In zinc blende InAs each indium atom is bonded to four arsenic atoms and each arsenic to four indium, by bonds that are mostly covalent and partly ionic. The primitive cell holds two atoms, so there is one kind of optical vibration at the zone centre: the two sublattices move against each other. Its transverse form (TO) carries no macroscopic electric field, and its frequency measures how strongly the bonds resist that motion. A level of theory must therefore get both the bond length and the stiffness right.

The measured values come from "Effect of growth temperature on the morphology and phonon properties of InAs nanowires on Si substrates" (2011, doi:10.1186/1556-276X-6-463). The bulk crystal is the proper partner for a perfect-crystal calculation; the wires contain rotation twins and stacking faults.

| quantity, as the paper describes it | measured | unit | conditions | method | source |
| --- | --- | --- | --- | --- | --- |
| Raman mode: TO phonon at Gamma | ≈218.7 | cm⁻¹ | room temperature | micro-Raman backscattering, 514.5 nm; bulk InAs (111) substrate | this paper |
| Raman mode: TO phonon of nanowires | ≈216.2 | cm⁻¹ | room temperature | micro-Raman backscattering, 514.5 nm; MOCVD nanowires, 42 nm diameter, with twins and stacking faults | this paper |

Both positions are given as approximate. For its model of surface modes the paper uses another TO value for InAs, 216.7 cm⁻¹, so the bulk reference is uncertain by about 2 cm⁻¹.

Four functionals were run in VASP, each in its own relaxed cell. LDA usually shortens bonds and so stiffens them; PBE does the reverse. PBEsol is meant to repair the lattice constants of solids at the price of a GGA. r2SCAN, a meta-GGA, is expected to improve the bonding and to open the gap somewhat, for more work per step.

| quantity | unit | measured | LDA: value, miss | PBE: value, miss | PBEsol: value, miss | r2SCAN: value, miss |
| --- | --- | --- | --- | --- | --- | --- |
| TO phonon (T2), bulk | cm⁻¹ | ≈218.7 | 212.8, −5.9 | 197.2, −21.5 | 207.0, −11.7 | 210.1, −8.6 |
| TO phonon (T2), nanowires | cm⁻¹ | ≈216.2 | 212.8, −3.4 | 197.2, −19.0 | 207.0, −9.2 | 210.1, −6.1 |
| CPU time of the runs behind the values | min |  | 7.2 (EPYC 7R13) | 22 (Xeon 8375C) | 12 (EPYC 7R13) | 23 (Xeon 8488C) |

Every level is too low for the bulk crystal, and temperature does not help. Heating lowers optical modes, as the paper also sees in its wires; a rough size from memory is 1 to 3 % at room temperature. A static harmonic value should thus lie some 2 to 7 cm⁻¹ above the measured one. The allowance deepens every miss by the same amount and leaves the order as it stands: LDA nearest, then r2SCAN, PBEsol and, well apart, PBE. Nearness alone does not make LDA the best description, because the cells differ too.

Much of PBE's extra miss probably comes from its cell. The relaxed lattice constants are 6.032 Å (LDA), 6.091 Å (PBEsol), 6.110 Å (r2SCAN) and 6.188 Å (PBE), against a usual value of 6.06 Å, recalled here because the deposited starting cell is slightly short. From LDA to PBE the volume grows by 8.0 % and the frequency falls by 7.3 %; PBEsol lies on the same trend. Read at 6.06 Å, this trend gives about 210 cm⁻¹. If the trend is put down to volume alone, which three different functionals cannot prove, the cell accounts for some 13 cm⁻¹ of PBE's miss and 3 of PBEsol's, while LDA gains about 3 from being too short. Roughly 9 cm⁻¹ then remains at all three levels. Only part of the thermal allowance comes on top of it, because a room-temperature lattice constant already includes the thermal expansion.

A likely contributor to that remainder is the electronic state. The LDA, PBE and PBEsol runs carry the warning that the cell is metallic or gapless and the mesh coarse for that; mesh and narrow smearing had been chosen for a semiconductor. Real InAs has a gap of about 0.35 eV, from memory. The LDA run shows the settings.

Input:

```
=== INCAR.step1 ===
SYSTEM = InAs
PREC = Accurate
ENCUT = 600
EDIFF = 1E-8
ISMEAR = 0
SIGMA = 0.03
LREAL = .FALSE.
LASPH = .TRUE.
NELM = 80
ALGO = Normal
ISIF = 3
LWAVE = .FALSE.
LCHARG = .FALSE.
IBRION = 2
NSW = 40
EDIFFG = -0.002
=== INCAR.step2 ===
SYSTEM = InAs
PREC = Accurate
ENCUT = 600
EDIFF = 1E-8
ISMEAR = 0
SIGMA = 0.03
LREAL = .FALSE.
LASPH = .TRUE.
NELM = 80
ALGO = Normal
ISIF = 2
LWAVE = .FALSE.
LCHARG = .FALSE.
IBRION = 6
NFREE = 2
POTIM = 0.015
NSW = 1
=== KPOINTS ===
regular mesh
0
G
  10 10 10
  0 0 0
=== POSCAR at the start ===
InAs
1.0
    0.0000000000      3.0160780147      3.0160780147
    3.0160780147      0.0000000000      3.0160780147
    3.0160780147      3.0160780147      0.0000000000
  In              As
     1     1
Direct
     0.0000000000000000    0.0000000000000000    0.0000000000000000
     0.2500000000000000    0.2500000000000000    0.2500000000000000
=== PAW datasets ===
In_d As (LDA set)
[the cell comes from an earlier relaxation]
```

Launched with:

```
cp INCAR.step1 INCAR
mpirun -np 1 vasp_std > vasp.out
cp CONTCAR POSCAR
cp INCAR.step2 INCAR
mpirun -np 1 vasp_std > vasp.out
```

What it prints ([...] marks what is left out):

```
--- OSZICAR ---
[last line of the first step]
   1 F= -.90290703E+01 E0= -.90290471E+01  d E =-.902907E+01
--- OUTCAR ---
 Subroutine INISYM returns: Found 24 space group operations
 Found     47 irreducible k-points:
   k-points           NKPTS =     47   k-points in BZ     NKDIM =     47   number of bands    NBANDS=     13
[...]
   1 f  =    6.380216 THz    40.088079 2PiTHz  212.821093 cm-1    26.386441 meV
   2 f  =    6.380216 THz    40.088079 2PiTHz  212.821093 cm-1    26.386441 meV
   3 f  =    6.380216 THz    40.088079 2PiTHz  212.821093 cm-1    26.386441 meV
   4 f/i=    0.002823 THz     0.017739 2PiTHz    0.094174 cm-1     0.011676 meV
   5 f/i=    0.002823 THz     0.017739 2PiTHz    0.094174 cm-1     0.011676 meV
   6 f/i=    0.002823 THz     0.017739 2PiTHz    0.094174 cm-1     0.011676 meV
```

It took 7.2 min of wall time (7.2 min of CPU time) on 1 MPI rank of AMD EPYC 7R13 (Zen 3), shared host; peak memory 0.35 GiB.

The first step relaxes the cell (`ISIF = 3`); the second displaces the atoms by 0.015 Å (`IBRION = 6`, `POTIM = 0.015`) and builds the force constants. The frequency is read from the first three lines of the mode list. They are equal, as cubic symmetry demands, and the three acoustic modes lie within 0.1 cm⁻¹ of zero, so the forces carry little numerical noise, though this does not test the mesh.

The warning can be traced in the OSZICAR line. `F` and `E0` differ by about 2 × 10⁻⁵ eV, which is the mark of partly filled states; with a gap wide compared with the smearing they would coincide. When filled and empty states nearly touch, the displacement mixes them easily and the mode softens. A mesh of 10 × 10 × 10 gives the zone centre, where this happens, too much weight. The sign therefore fits the miss, but its size is not shown by these runs. From memory, LDA usually comes within a percent or two of measured modes in III–V crystals, so a value 2.7 % low from a short cell is itself a reason to suspect the mesh.

The r2SCAN run keeps the mesh, cutoff and smearing.

The input, as changes against the previous one (- removed, + added):

```diff
+INCAR.step1: LMIXTAU = T
+INCAR.step1: METAGGA = R2SCAN
+INCAR.step2: LMIXTAU = T
+INCAR.step2: METAGGA = R2SCAN
-POSCAR: 0.00000 3.01608 3.01608
-POSCAR: 3.01608 0.00000 3.01608
-POSCAR: 3.01608 3.01608 0.00000
+POSCAR: 0.00000 3.05513 3.05513
+POSCAR: 3.05513 0.00000 3.05513
+POSCAR: 3.05513 3.05513 0.00000
-PAW: In_d As (LDA set)
+PAW: In_d As (PBE set)
```

Run as:

```
cp INCAR.step1 INCAR
mpirun -np 1 vasp_std > vasp.out
cp CONTCAR POSCAR
cp INCAR.step2 INCAR
mpirun -np 1 vasp_std > vasp.out
```

Printed output ([...] marks what is left out):

```
--- OSZICAR ---
[last line of the first step]
   2 F= -.38062466E+02 E0= -.38062461E+02  d E =-.242240E-05
--- OUTCAR ---
 Subroutine INISYM returns: Found 24 space group operations
 Found     47 irreducible k-points:
   k-points           NKPTS =     47   k-points in BZ     NKDIM =     47   number of bands    NBANDS=     13
[...]
   1 f  =    6.298637 THz    39.575501 2PiTHz  210.099904 cm-1    26.049056 meV
   2 f  =    6.298637 THz    39.575501 2PiTHz  210.099904 cm-1    26.049056 meV
   3 f  =    6.298637 THz    39.575501 2PiTHz  210.099904 cm-1    26.049056 meV
   4 f/i=    0.000519 THz     0.003259 2PiTHz    0.017303 cm-1     0.002145 meV
   5 f/i=    0.000519 THz     0.003259 2PiTHz    0.017303 cm-1     0.002145 meV
   6 f/i=    0.000519 THz     0.003259 2PiTHz    0.017303 cm-1     0.002145 meV
```

The run used 23 min of wall time (23 min of CPU time) on 1 MPI rank of Intel Xeon Platinum 8488C (Sapphire Rapids), shared host; peak memory 0.44 GiB.

Here the frequency is only 1.3 % below LDA's although the volume is 3.9 % larger, so r2SCAN lies about 5 cm⁻¹ above the trend of the other three. This may be a stiffer bond at given length, or the benefit of a gap that is no longer closed; the PBE datasets used with it may also play a part. The run carries no warning, yet `F` and `E0` still differ by 5 × 10⁻⁶ eV, because its gap, 0.08 eV on the mesh in the relaxed cell, is not wide beside the 0.03 eV smearing. Spin–orbit coupling, absent from these inputs, would raise the valence edge by roughly 0.1 eV (recalled) and might close it again.

For TO modes in narrow-gap III–V crystals, as far as this one compound can show, a frequency from the relaxed PBE cell is best avoided. LDA, r2SCAN or PBEsol will serve for a rough estimate, here 2.7, 3.9 and 5.3 % below the room-temperature bulk value, and cost does not decide among them, since each phonon run, the earlier relaxation of the cell not counted, finished in under half an hour on one core. Before any finer judgement, the calculation should be repeated at the measured lattice constant on much denser meshes. If, with the cell held there, the LDA and PBEsol values rise as the mesh is refined, that part of the remainder came from the sampling and not from the functionals.

The longitudinal mode, measured at 241.0 cm⁻¹ in the bulk, needs Born charges and a dielectric constant as well. No linear-response run is available for r2SCAN to supply them, and a gapless cell gives no trustworthy dielectric constant.

Physically, the trend suggests that a volume 1 % larger lowers this mode by about 1 %: stretched bonds are softer bonds. The smaller misses for the nanowires do not mean that the model describes them better, since their line has merely moved towards values that were already too low. The paper rules out confinement and laser heating as causes of the 2.5 cm⁻¹ downshift and attributes it, as a speculation, to defects that relax the Raman selection rule. A volume about 1 % larger would lower the line as much, which is only a conjecture until the lattice constant of the wires is compared with the bulk. The possible TO splitting seen with the beam across the wires cannot arise in the perfect cubic crystal, where the three computed frequencies are equal by symmetry; it would need strain, faulted stacking or the shape of the wire.

2 further measured values of the paper are not compared: no like quantity was computed, the conditions lie outside the computed range, the units could not be converted, or the value follows from others.
